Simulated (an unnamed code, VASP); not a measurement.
# Si8Os7: VASP beside the unnamed code, part 2 of 2

One calculation is typed for both programs; each brings its own data sets and cutoff. How far apart do they land?  The structure shown is the end of the VASP relaxation below.

VASP 6.6.1 and the unnamed code.

So far: The starting structure; VASP: relaxation, PBEsol.

## (3) the unnamed code: single point, PBEsol

Level of this step: the unnamed code beside VASP: Kohn-Sham DFT, plane waves, PBEsol (unnamed code).

The unnamed code runs on its default PAW (the set named soft_2) files.

The same cell, functional, mesh and smearing now go to the unnamed code, which takes its cutoff from its data sets.

The input, input.yaml:

```yaml
crystal:
  lattice:
    - [0.0, 4.74567429, 4.74567429]
    - [4.74567429, 0.0, 4.74567429]
    - [4.74567429, 4.74567429, 0.0]
  atoms:
    - { symbol: Os, position: [0.56600109, 0.79065032, 0.07022574] }
    - { symbol: Os, position: [0.06316742, 0.31078848, 0.56410644] }
    - { symbol: Os, position: [0.80117822, 0.06546515, 0.56694793] }
    - { symbol: Os, position: [0.56567126, 0.07202206, 0.29264598] }
    - { symbol: Os, position: [0.06371786, 0.56089583, 0.81225007] }
    - { symbol: Os, position: [0.06339318, 0.06181225, 0.06284142] }
    - { symbol: Os, position: [0.56622073, 0.568396, 0.57343743] }
    - { symbol: Si, position: [0.42203999, 0.24931972, 0.9309878] }
    - { symbol: Si, position: [0.92631553, 0.74132951, 0.41227233] }
    - { symbol: Si, position: [0.2391998, 0.91926926, 0.42062048] }
    - { symbol: Si, position: [0.70505971, 0.43055225, 0.93290826] }
    - { symbol: Si, position: [0.92668093, 0.4191548, 0.24279399] }
    - { symbol: Si, position: [0.42173038, 0.89655652, 0.7512453] }
    - { symbol: Si, position: [0.42189364, 0.42881551, 0.39924376] }
    - { symbol: Si, position: [0.92646942, 0.91045245, 0.9205645] }
hamiltonian:
  xc: pbesol
  pseudopotentials: { kind: paw }
kpoints:
  mp_grid: { grid: [2, 2, 2] }
scf:
  occupations: { method: gaussian, width: 0.05 }
  n_extra_bands: 7
output:
  forces: true
  eigenvalues: true
```

The run is started by

```sh
$ dft run input.yaml --threads 4 --pin off --max-ram 9216MiB --backend cpu --events-out ev --progress --plain --runs-dir out
```

Numbers of over 12 decimals in the logs are rounded to 6 here.

Log:

```text
scf.n_extra_bands = 7 over 72 filled bands (N_el = 144.0): the run solves 79 bands
Engine: dft, aarch64-unknown-linux-gnu
Pseudopotentials: kind: paw
Pseudopotential: Os, paw, valence charge 16, recommended cutoff 420 eV (normal), Os.paw
Pseudopotential: Si, paw, valence charge 4, recommended cutoff 420 eV (normal), Si.paw
Functional definition: PBEsol
  exchange = pbesol_x
  correlation = pbesol_c
Crystal: 15 atoms, lattice volume = 213.759 Å³
Basis set: ecut = 420 eV, 4279 PW (Γ), exchange–correlation on 90×90×90 points (8 copies of the dense FFT grid, shifted against one another)
Bands: 79, of which v1, the nominal top of the filled ones, is band 72 counted from 1 (71 counted from 0)
Symmetry: 1 space group operations
Space group: P1 (ITA 1), of the structure as read, at distance tolerance 6.0e-5 Å
k-points: 8
Non-local potential: Os, projectors of the file, l = 0: 3, l = 1: 2, l = 2: 2, l = 3: 1
Non-local potential: Si, projectors of the file, l = 0: 2, l = 1: 2, l = 2: 2
PAW form: soft (Blöchl's): semilocal exchange-correlation on the pseudo side does not see the compensation charge
PAW frozen core: Os, regenerated for the run's functional, and the local potential with it (the file was generated under x = pbe(κ = 0.804, μ = 0.219515), c = pbe(β = 0.066725))
PAW frozen core: Si, regenerated for the run's functional, and the local potential with it (the file was generated under x = pbe(κ = 0.804, μ = 0.219515), c = pbe(β = 0.066725))
PAW one-centre angular grid: Os, 590 points (default); XC on 64 Gauss nodes
PAW one-centre angular grid: Si, 110 points (default); XC on 64 Gauss nodes
Initial density: superposition of atomic densities (neutral atoms: chi_scale 0, normalization atom), corrected by the library's trained network
Initial wavefunctions: pseudopotential atomic-orbital guess
Functional: x = pbesol(κ = 0.804, μ = 0.123457), c = pbesol(β = 0.046)
SCF iter   1: F=—  HF=-83734.799212 eV  |F-HF|=—  |Δ(HF+E_count)|=         —  Δρ=8.05e-3  dr2=7.14e-2  ethr=1.77e-3  ⟨swp⟩=7.0  Hψ=2520  notcnv=0
preconditioner: auto → Resta (q_TF=auto, 2.554 Å⁻¹)  ε∞=17.2  [insulator: Δε(μ)=0.168 eV  Ē_g=5.913 eV  σ=0.050 eV  W_gap=0.54  n_scr=58 (ndim 8)  ℏωp=23.8 eV  f_vac=0.002  D(μ)=13.59/eV (n_scr^D=136)  ε∞_Penn≈17.2]
SCF iter   2: F=—  HF=-83734.793412 eV  |F-HF|=—  |Δ(HF+E_count)|=   5.80e-3  Δρ=4.52e-3  dr2=2.43e-2  ethr=4.96e-5  ⟨swp⟩=2.0  Hψ=1064  notcnv=0
SCF iter   3: F=—  HF=-83734.790531 eV  |F-HF|=—  |Δ(HF+E_count)|=   2.88e-3  Δρ=5.31e-4  dr2=7.99e-4  ethr=1.69e-5  ⟨swp⟩=2.0  Hψ=932  notcnv=0
SCF iter   4: F=—  HF=-83734.790421 eV  |F-HF|=—  |Δ(HF+E_count)|=   1.11e-4  Δρ=1.66e-4  dr2=8.55e-5  ethr=5.55e-7  ⟨swp⟩=2.0  Hψ=968  notcnv=0
SCF iter   5: F=—  HF=-83734.790218 eV  |F-HF|=—  |Δ(HF+E_count)|=   2.03e-4  Δρ=5.31e-5  dr2=9.68e-6  ethr=5.94e-8  ⟨swp⟩=2.0  Hψ=920  notcnv=0
SCF iter   6: F=—  HF=-83734.790220 eV  |F-HF|=—  |Δ(HF+E_count)|=   1.46e-6  Δρ=1.69e-5  dr2=1.33e-6  ethr=6.72e-9  ⟨swp⟩=2.0  Hψ=914  notcnv=0
SCF iter   7: F=-83734.790220 eV  HF=-83734.790220 eV  |F-HF|=2.95e-8  |Δ(HF+E_count)|=   1.00e-7  Δρ=4.43e-6  dr2=8.43e-8  ethr=6.94e-11  ⟨swp⟩=8.9  Hψ=2833  notcnv=0
SCF 1 converged in 7 iterations: F = -83734.790220 eV  dr2 = 8.43e-8
  greatest PAW one-centre occupation: 1.000 electrons in one spin orbital (limit 2), on the Os atom at site 6 (counted from 0), in its partial waves of l = 0
SCF converged after 7 iterations
Free energy (F): -83734.790220 eV
Harris-Foulkes:  -83734.790220 eV  (|F-HF|=2.95e-8)
Internal energy: -83734.773392 eV  (E = F + TS)
E sigma→0 (E₀):  -83734.781806 eV
Entropy (-TS):   -0.016827 eV (-1.122 meV/atom)
Fermi energy:    17.200013 eV
--- Per-component energies (eV) ---
  E_band       = -1028.708623
  E_kinetic    = 4294.550483
  E_local      = -10022.649604  (includes V_loc(G=0)·N_el)
  E_nonlocal   = 202.573436
  E_hartree    = 4191.407122
  E_xc         = -2306.863581
  E_vxc        = -2377.982277  (∫ρ·V_xc dr)
  E_paw        = -66152.368639  (= ΣΔE_a)
  E_vpaw       = -1508.012680  (= ΣTr[D̂ρ^β])
  E_aug_tail   = -0.000432  (compensation charges beyond the density's cutoff)
  E_ewald      = -13943.410195
  E_core_change = 1.988016  (= ΣΔE_core)
  E_smearing   = -0.016827  (= −TS)
  E_closure    = 0.000000  (closes the sum)
  Σ components = -83734.790220   (vs F -83734.790220, Δ=0.00e0)
--- Forces (eV/Å), atoms counted from 1 ---
  atom   1  Os     0.04945321    -0.00884688     0.04334895
  atom   2  Os     0.02874871    -0.04210522     0.02653535
  atom   3  Os    -0.01585788     0.02650665     0.01787020
  atom   4  Os     0.00294564     0.04205633    -0.06367076
  atom   5  Os     0.04469086     0.02870950    -0.04221756
  atom   6  Os    -0.02125309    -0.04937607    -0.02949632
  atom   7  Os    -0.01207755    -0.05962213    -0.00849371
  atom   8  Si    -0.00773774    -0.00924188     0.00151117
  atom   9  Si    -0.02151924    -0.01386873     0.02464306
  atom  10  Si     0.01564377     0.01242035    -0.00181172
  atom  11  Si    -0.03362669     0.02059939     0.03126423
  atom  12  Si     0.01029377     0.03769533     0.00970220
  atom  13  Si    -0.00133513    -0.00065014     0.01087802
  atom  14  Si    -0.00553762    -0.00653366    -0.00518008
  atom  15  Si    -0.03279618     0.02222265    -0.01493852
  max |Σ_I F_I| component: 5.55e-5 eV/Å
--- Band table (eV; the first three rows and the last of 8) ---
  k-point 0: bands = [... 68 lower, 16.6748, 16.6790, 16.7299, 17.2153, 17.2174, 18.3452, 18.3909, 18.4992, ... 3 higher]
  k-point 1: bands = [... 68 lower, 16.3808, 16.5901, 16.7242, 16.9815, 17.2021, 17.6040, 18.4246, 19.0054, ... 3 higher]
  k-point 2: bands = [... 68 lower, 16.3796, 16.5937, 16.7213, 16.9811, 17.2057, 17.6040, 18.4233, 19.0049, ... 3 higher]
  k-point 7: bands = [... 68 lower, 16.3784, 16.5880, 16.7257, 16.9817, 17.2051, 17.6054, 18.4195, 19.0012, ... 3 higher]
```

It took 1.7 s on 4 threads of Arm Neoverse V2, shared host; peak memory 0.72 GiB; 5.9 s of CPU time.

## (4) Side by side

Known differences besides the PAW data sets themselves: the data sets hold 144 valence electrons in the unnamed code (default PAW (the set named soft_2) files) and 88 in VASP; the cutoff is 420 eV in the unnamed code and 280 eV in VASP (PREC = Normal, projectors in real space); the unnamed code makes its cores anew for this functional, VASP keeps those of its PBE data sets; VASP leaves aspherical gradient terms in its spheres out (LASPH is not set), the unnamed code keeps them. Total energies have different zeros and are not compared.

At this near-relaxed geometry the largest component of a force difference is 29 meV/Å.

## (5) Looking for the cause

The difference is large enough to ask for its cause, so further runs change the set-up of one program at a time, as the table lists.

| run | r.m.s. force difference (meV/Å) |
| --- | --- |
| as above | 14 |
| cores kept as stored, as VASP does, whose cores stay as stored | 13 |
| unnamed code's larger PAW set (cutoff 700 eV), whose cores stay as stored | 14 |
| norm-conserving potentials (cutoff 1007 eV) | 14 |

Wall times of the further runs, in the table's order: the unnamed code 1.5 s, the unnamed code 3.9 s and the unnamed code 7.1 s, on 4 threads of Arm Neoverse V2, shared host.

## (6) Results

```yaml
r_m_s_force_difference_single_point_pbesol: 14 meV/Å
```

The r.m.s. force difference is 14 meV/Å (single point, PBEsol), beyond the 12 meV/Å picked in this series as the mark of a large difference. For single point, PBEsol: no further run halves the r.m.s. force difference; only the unnamed code's side was varied, and the unnamed code's runs with other potentials lie closer to each other than to VASP, which for this quantity points to VASP's side; this was not tested here. Differences of this kind measure data sets and numerical settings, not the functional's error against experiment.

[Lines on the potential files, build, host, timing and source positions are cut from VASP's logs without a mark.]

[Logs are printed without paths, hosts, clocks, repeated set-up lines and the standing remarks that a program may print on its own settings, such as how far it seeks lower states.]

[Hosts, paths, dates, database ids (printed as entryN), source tags and the programs' standing remarks are cut or masked in the printed files.]
